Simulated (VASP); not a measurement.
# MnH2O2 in VASP: single point with LDA

Aim: the single point of MnH2O2 with LDA.

Program: VASP 6.6.1. These are calculated values, not measurements. Logs are shortened: lines on timing, memory, paths and dates and some standing lists are left out, and cuts for length are marked.

### Step 1. The cell of the first run

The cell holds a slab with vacuum, 5 atoms: a = 3.225 Å, b = 3.225 Å, c = 31.711 Å, α = 90.00°, β = 90.00°, γ = 59.99°.

### Step 2. Single point, LDA, collinear spin, ferromagnetic start

The input, INCAR:

```
ALGO = Normal
DIPOL = 0.5 0.5 0.315
EDIFF = 1E-6
ENCUT = 520
GGA = CA
IDIPOL = 3
ISIF = 2
ISMEAR = -1
ISPIN = 2
LASPH = T
LCHARG = F
LDIPOL = T
LMAXMIX = 4
LORBIT = 11
LREAL = F
LWAVE = F
MAGMOM = 4 0 0 0 0
NBANDS = 26
NELM = 150
PREC = Accurate
SIGMA = 0.05
```

The input, KPOINTS:

```
k-points
0
Gamma
  8 8 1
```

The input, POSCAR:

```
MnH2O2
1.0
    3.2254184661      0.0003995649      0.0000000000
    1.6130552715      2.7930945441      0.0000000000
    0.0000000000      0.0000000000     31.7114286073
Mn O H
1 2 2
Direct
    0.3333333333      0.3333333333      0.3149824003
    0.0000309299      0.0000309299      0.3477575124
    0.6666357367      0.6666357367      0.2822072882
    1.0000464032      1.0000464032      0.3784215599
    0.6666202634      0.6666202634      0.2515432407
```

Potentials or basis: VASP PAW LDA potentials, release 64 (Mn_pv, O, H).

The run is started by

```sh
$ cat potpaw_LDA.64/Mn_pv/POTCAR potpaw_LDA.64/O/POTCAR potpaw_LDA.64/H/POTCAR > POTCAR
$ mpirun -np 1 vasp_std > vasp.out
```

OUTCAR:

```text
EDIFF = 1E-6
   ENCUT = 520
   GGA = CA
   ISIF = 2
   ISMEAR = -1
   ISPIN = 2
   LASPH = T
   LORBIT = 11
   LREAL = F
   NELM = 150
   PREC = Accurate

 ion  position               nearest neighbor table
   1  0.333  0.333  0.315-   2 2.13   3 2.13   2 2.13   3 2.13   2 2.13   3 2.13
   2  0.000  0.000  0.348-   4 0.97   1 2.13   1 2.13   1 2.13
   3  0.667  0.667  0.282-   5 0.97   1 2.13   1 2.13   1 2.13
   4  0.000  0.000  0.378-   2 0.97
   5  0.667  0.667  0.252-   3 0.97

  LATTYP: Found a base centered orthorhombic cell.
 ALAT       =     3.2247263943
 B/A-ratio  =     1.7325464376
 C/A-ratio  =     9.8338354111

  Lattice vectors:

 A1 = (  -1.6130552715,  -2.7930945441,   0.0000000000)
 A2 = (   3.2254184661,   0.0003995649,   0.0000000000)
 A3 = (   0.0000000000,   0.0000000000,  31.7114286073)

Analysis of symmetry for initial positions (statically):
=====================================================================
 Subroutine PRICEL returns:
 Original cell was already a primitive cell.

 Routine SETGRP: Setting up the symmetry group for a
 base centered orthorhombic supercell.

 Subroutine GETGRP returns: Found  4 space group operations
 (whereof  2 operations were pure point group operations)
 out of a pool of  8 trial point group operations.

The static configuration has the point symmetry C_1h.
 The point group associated with its full space group is C_2h.

Analysis of symmetry for dynamics (positions and initial velocities):
=====================================================================
 Subroutine PRICEL returns:
 Original cell was already a primitive cell.

 Routine SETGRP: Setting up the symmetry group for a
 base centered orthorhombic supercell.

 Subroutine GETGRP returns: Found  4 space group operations
 (whereof  2 operations were pure point group operations)
 out of a pool of  8 trial point group operations.

The dynamic configuration has the point symmetry C_1h.
 The point group associated with its full space group is C_2h.

Analysis of structural, dynamic, and magnetic symmetry:
=====================================================================
 Subroutine PRICEL returns:
 Original cell was already a primitive cell.

 Routine SETGRP: Setting up the symmetry group for a
 base centered orthorhombic supercell.

 Subroutine GETGRP returns: Found  4 space group operations
 (whereof  2 operations were pure point group operations)
 out of a pool of  8 trial point group operations.

The overall configuration has the point symmetry C_1h.
 The point group associated with its full space group is C_2h.

 Subroutine INISYM returns: Found  4 space group operations
 (whereof  2 operations are pure point group operations),
 and found     1 'primitive' translations

----------------------------------------------------------------------------------------

                                     Primitive cell

  volume of cell :     285.6646

  direct lattice vectors                    reciprocal lattice vectors
     3.225418466  0.000399565  0.000000000     0.310059472 -0.179064138  0.000000000
     1.613055271  2.793094544  0.000000000    -0.000044355  0.358051449  0.000000000
     0.000000000  0.000000000 31.711428607     0.000000000  0.000000000  0.031534372

  length of vectors
     3.225418491  3.225418491 31.711428607     0.358051451  0.358051451  0.031534372

  position of ions in fractional coordinates (direct lattice)
     0.333333333  0.333333333  0.314982400
     0.000030930  0.000030930  0.347757512
     0.666635737  0.666635737  0.282207288
     0.000046403  0.000046403  0.378421560
     0.666620263  0.666620263  0.251543241

  ion indices of the primitive-cell ions
   primitive index   ion index
                 1           1
                 2           2
                 3           3
                 4           4
                 5           5

----------------------------------------------------------------------------------------

 KPOINTS: k-points

Automatic generation of k-mesh.
 Grid dimensions read from file:
 generate k-points for:    8    8    1

 Generating k-lattice:

  Cartesian coordinates                     Fractional coordinates (reciprocal lattice)
     0.038757434 -0.022383017  0.000000000     0.125000000  0.000000000  0.000000000
    -0.000005544  0.044756431  0.000000000     0.000000000  0.125000000  0.000000000
     0.000000000  0.000000000  0.031534372     0.000000000  0.000000000  1.000000000

  Length of vectors
     0.044756431  0.044756431  0.031534372

  Shift w.r.t. Gamma in fractional coordinates (k-lattice)
     0.000000000  0.000000000  0.000000000

 Subroutine IBZKPT returns following result:
 ===========================================

 Found     21 irreducible k-points:

 Following reciprocal coordinates:
            Coordinates               Weight
  0.000000  0.000000  0.000000      1.000000
  0.125000  0.000000  0.000000      4.000000
  0.250000  0.000000  0.000000      4.000000
  0.375000  0.000000  0.000000      4.000000
  0.500000  0.000000  0.000000      2.000000
  0.125000  0.125000  0.000000      2.000000
[... 13 lines left out ...]
 -0.375000  0.375000  0.000000      2.000000
  0.500000  0.500000  0.000000      1.000000
   k-points           NKPTS =     21   k-points in BZ     NKDIM =     21   number of bands    NBANDS=     26
   number of dos      NEDOS =    301   number of ions     NIONS =      5
   total plane-waves  NPLWV = 138240
   dimension x,y,z NGX =    24 NGY =   24 NGZ =  240
   dimension x,y,z NGXF=    48 NGYF=   48 NGZF=  480
   ions per type =               1   2   2
   NGX,Y,Z   is equivalent  to a cutoff of  12.37, 12.37, 12.58 a.u.
   NGXF,Y,Z  is equivalent  to a cutoff of  24.74, 24.74, 25.16 a.u.
 SYSTEM =  unknown system
   PREC   = accura    normal or accurate (medium, high low for compatibility)
   ISTART =      0    job   : 0-new  1-cont  2-samecut
   ICHARG =      2    charge: 1-file 2-atom 10-const
   ISPIN  =      2    spin polarized calculation?
   LNONCOLLINEAR =      F non collinear calculations
   LSORBIT =      F    spin-orbit coupling
   LASPH  =      T    aspherical Exc in radial PAW
   ENCUT  =  520.0 eV  38.22 Ry    6.18 a.u.   6.00  6.00 58.96*2*pi/ulx,y,z
   NELM   =    150;   NELMIN=  2; NELMDL= -5     # of ELM steps
   EDIFF  = 0.1E-05   stopping-criterion for ELM
   LREAL  =      F    real-space projection
   EDIFFG = 0.1E-04   stopping-criterion for IOM
   NSW    =      0    number of steps for IOM
   IBRION =     -1    ionic relax: 0-MD 1-quasi-New 2-CG
   NFREE  =      0    steps in history (QN), initial steepest desc. (CG)
   ISIF   =      2    stress and relaxation
   ISYM   =      2    0-nonsym 1-usesym 2-fastsym
   POTIM  = 0.5000    time-step for ionic-motion
   TEBEG  =    0.0;   TEEND  =   0.0 temperature during run
   PSTRESS=    0.0 pullay stress
   NELECT =      27.0000    total number of electrons
   NUPDOWN=      -1.0000    fix difference up-down
   EMIN   =  10.00;   EMAX   =-10.00  energy-range for DOS
   EFERMI =   0.00;   METHOD = LEGACY
   ISMEAR =    -1;   SIGMA  =   0.05  broadening in eV -4-tet -1-fermi 0-gaus
   EFERMI_NEDOS =   21; number of points for ismear=-14 and -15
   IALGO  =     38    algorithm
   IMIX   =      4    mixing-type and parameters
     AMIX     =   0.40;   BMIX     =  1.00
     AMIX_MAG =   1.60;   BMIX_MAG =  1.00
  volume/ion in A,a.u.               =      57.13       385.55
  Fermi-wavevector in a.u.,A,eV,Ry     =   0.745723  1.409211  7.566229  0.556102
  Thomas-Fermi vector in A             =   1.841376
   LORBIT       =     11    0 simple, 1 ext, 2 COOP (PROOUT), +10 PAW based schemes
   GGA     = CA    functional components
   LHFCALC =     F    Hartree Fock is set to
   AEXX    =    0.0000 exact exchange contribution
   IVDW    =     0    specifies the selected vdW correction
   LEPSILON=     F    determine dielectric tensor
   LRPA    =     F    only Hartree local field effects (RPA)
 spin polarized calculation
  energy-cutoff  :      520.00
  volume of cell :      285.66
 maximum number of plane-waves:      7762
   NGX = 11   NGY = 11   NGZ =117

 dipolmoment           0.000000      0.000000      0.000001 electrons x Angstroem

 number of electron      27.0000009 magnetization       4.9830244

 dipolmoment           0.000000      0.000000     -0.000003 electrons x Angstroem

 Free energy of the ion-electron system (eV)
  ---------------------------------------------------
  ext. energy  EPLUGINS =         0.00000000
  ---------------------------------------------------
  free energy    TOTEN  =       -32.99525270 eV

  energy without entropy =      -32.98937613  energy(sigma->0) =      -32.99231441

 E-fermi :  -0.9600     XC(G=0):  -2.1781

 val. band max:       -0.9678373184   @ k =   0.0000   0.0000   0.0000
 cond. band min:      -0.8038431918   @ k =   0.1250   0.1250   0.0000
 fundamental gap:      0.1639941266
 Fermi energy:        -0.9599878704

 spin component 1

 k-point     1 :       0.0000    0.0000    0.0000
  band No.  band energies     occupation
      1     -50.7315      1.00000
      2     -50.6762      1.00000
      3     -50.6761      1.00000
      4     -22.3657      1.00000
      5     -21.7562      1.00000
      6     -11.2027      1.00000
[... 17 lines left out ...]
     24       2.6490      0.00000
     25       2.9480      0.00000

 k-point     2 :       0.1250    0.0000    0.0000
  band No.  band energies     occupation
      1     -50.7306      1.00000
      2     -50.6823      1.00000
      3     -50.6776      1.00000
      4     -22.2919      1.00000
      5     -21.7456      1.00000
      6     -11.0809      1.00000
[... 17 lines left out ...]
     24       2.9963      0.00000
     25       3.2834      0.00000
[... 502 lines left out ...]
     24       6.5436      0.00000
     25       6.6147      0.00000

 k-point    21 :       0.5000    0.5000    0.0000
  band No.  band energies     occupation
      1     -50.7253      1.00000
      2     -50.7175      1.00000
      3     -50.6861      1.00000
      4     -21.7680      1.00000
      5     -21.7542      1.00000
      6     -10.0392      1.00000
[... 17 lines left out ...]
     24       5.7168      0.00000
     25       5.9168      0.00000
 Fermi energy:        -0.9599878704

 spin component 2

 k-point     1 :       0.0000    0.0000    0.0000
  band No.  band energies     occupation
      1     -46.3449      1.00000
      2     -46.2937      1.00000
      3     -46.2936      1.00000
      4     -22.1214      1.00000
      5     -21.5407      1.00000
      6     -10.8215      1.00000
[... 17 lines left out ...]
     24       2.7426      0.00000
     25       3.1389      0.00000

 k-point     2 :       0.1250    0.0000    0.0000
  band No.  band energies     occupation
      1     -46.3436      1.00000
      2     -46.3018      1.00000
      3     -46.2955      1.00000
      4     -22.0496      1.00000
      5     -21.5292      1.00000
      6     -10.7074      1.00000
[... 17 lines left out ...]
     24       3.1149      0.00000
     25       3.4723      0.00000
[... 502 lines left out ...]
     24       6.6301      0.00000
     25       6.6504      0.00000

 k-point    21 :       0.5000    0.5000    0.0000
  band No.  band energies     occupation
      1     -46.3492      1.00000
      2     -46.3356      1.00000
      3     -46.3065      1.00000
      4     -21.5436      1.00000
      5     -21.5286      1.00000
      6      -9.6905      1.00000
[... 17 lines left out ...]
     24       5.7514      0.00000
     25       5.9455      0.00000
 [bands above 25 left out]

------------------------ aborting loop because EDIFF is reached ----------------------------------------

 vacuum level on the upper side and lower side of the slab       (xc-potential included)        -0.201        -0.201

  FORCE on cell =-STRESS in cart. coord.  units (eV):
  Direction    XX          YY          ZZ          XY          YZ          ZX
  --------------------------------------------------------------------------------------
  -------------------------------------------------------------------------------------
  Total       -0.0691641     -0.0662424      0.3640837     -0.0025303     -0.0003904     -0.0006763
  in kB       -0.3879134     -0.3715268      2.0419984     -0.0141912     -0.0021898     -0.0037930
  external PRESSURE =       0.4275194 kB  Pullay stress =       0.0000000 kB

 VOLUME and BASIS-vectors are now :
 -----------------------------------------------------------------------------
  energy-cutoff  :      520.00
  volume of cell :      285.66
      direct lattice vectors                 reciprocal lattice vectors
     3.225418466  0.000399565  0.000000000     0.310059472 -0.179064138  0.000000000
     1.613055271  2.793094544  0.000000000    -0.000044355  0.358051449  0.000000000
     0.000000000  0.000000000 31.711428607     0.000000000  0.000000000  0.031534372

 POSITION                                       TOTAL-FORCE (eV/Angst)
 -----------------------------------------------------------------------------------
      1.61282      0.93116      9.98854         0.000000      0.000000      0.000000
      0.00015      0.00009     11.02789        -0.000085     -0.000049     -0.175581
      3.22550      1.86224      8.94920         0.000085      0.000049      0.175581
      0.00022      0.00013     12.00029        -0.000127     -0.000073      0.201270
      3.22542      1.86220      7.97680         0.000127      0.000073     -0.201270
 -----------------------------------------------------------------------------------
    total drift:                               -0.000000     -0.000000     -0.000190

  FREE ENERGIE OF THE ION-ELECTRON SYSTEM (eV)
  ---------------------------------------------------
  free  energy   TOTEN  =       -32.9952526959 eV

  energy  without entropy=      -32.9893761251  energy(sigma->0) =      -32.99231441

 vacuum level on the upper side and lower side of the slab         0.820         0.819

 total charge

# of ion       s       p       d       tot
------------------------------------------
    1        0.219   6.209   4.967  11.395
    2        1.548   3.549   0.000   5.096
    3        1.548   3.549   0.000   5.096
    4        0.611   0.124   0.000   0.735
    5        0.611   0.124   0.000   0.735
--------------------------------------------------
tot          4.536  13.554   4.967  23.058

 magnetization (x)

# of ion       s       p       d       tot
------------------------------------------
    1        0.021   0.021   4.361   4.403
    2        0.020   0.081   0.000   0.100
    3        0.020   0.081   0.000   0.100
    4        0.007   0.003   0.000   0.010
    5        0.007   0.003   0.000   0.010
--------------------------------------------------
tot          0.075   0.188   4.361   4.624
```

Run time: 4.4 min. Hardware: 1 thread of Intel Xeon 6975P-C (Granite Rapids), shared host; peak memory 0.46 GiB.

What came out:

```
Free energy                                           : -32.9953 eV
Largest force                                         : 0.201 eV/Å
Band gap on the k mesh                                : zero (filled and empty bands touch)
Net moment                                            : 4.98 μB per cell
Site moments                                          : Mn +4.40; O +0.10; H +0.01 μB
Valence electrons inside the program's atomic spheres : Mn 11.39; O 5.10; H 0.73
```

Forces in eV/Å, atoms in the order of the input:
```
Mn   0.000  0.000  0.000
O    0.000  0.000 -0.176
O    0.000  0.000  0.176
H    0.000  0.000  0.201
H    0.000  0.000 -0.201
```

Caveat: only a ferromagnetic start was run, and an antiferromagnetic order may lie lower in energy. With open d or f shells a metallic result of LDA can be an artefact of self-interaction; +U or a hybrid may open a gap.
